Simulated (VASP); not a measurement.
MnZn: single point with PBEsol

The system is MnZn.

```
Mn Zn
1.0
     2.64149    0.00000    0.00000
    -1.32075    2.28760    0.00000
     0.00000    0.00000    4.31293
Mn Zn
1 1
Direct
  0.66667 0.33333 0.50000
  0.33333 0.66667 0.00000
```

```json
{
 "Program": "VASP 6.6.1",
 "Task": "single point",
 "Functional": "PBEsol",
 "Potentials or basis": "VASP PAW PBE potentials, release 64 (Mn_pv, Zn)",
 "Cutoff": "520 eV",
 "k mesh": "15 × 15 × 8",
 "Occupations": "fermi-dirac, width 0.1 eV",
 "Spin": "collinear spin, ferromagnetic start",
 "Starting moments": "[4.0, 0.0] μB"
}
```

- Pressure: -6.1 GPa
- Net moment: 2.27 μB per cell
- Site moments: Mn +2.26; Zn -0.04 μB
- Valence electrons inside the program's atomic spheres: Mn 11.68; Zn 10.92

Stress tensor (GPa, compression positive):
```
-7.36  0.00  0.00
 0.00 -7.36  0.00
 0.00  0.00 -3.69
```

Levels at points of the mesh, in eV from the Fermi level:
Spin up:
```
           k point  band 10  band 11  band 12  band 13  band 14  band 15  band 16  band 17  band 18  band 19
(0.00, 0.00, 0.00)    -3.35    -1.58    -1.37    -1.37    -0.39    -0.39     3.55    18.98    18.98    18.98
(0.00, 0.00, 0.50)    -6.45    -2.31    -1.33    -1.33    -0.41    -0.41    10.62    12.08    19.34    19.34
```
Spin down:
```csv
k point,band 8,band 9,band 10,band 11,band 12,band 13,band 14,band 15
"(0.00, 0.00, 0.00)",-6.74,-6.74,-2.15,-1.38,0.49,0.49,2.13,2.13
"(0.00, 0.00, 0.50)",-6.74,-6.74,-6.02,-0.67,0.53,0.53,2.10,2.10
```

Run time: 110 s on 1 thread of Oxide Virtual Turin-like Processor, on a shared host, peak memory 0.21 GiB.

Caveat: the PAW data sets were made with another functional, which shifts forces and pressure a little.
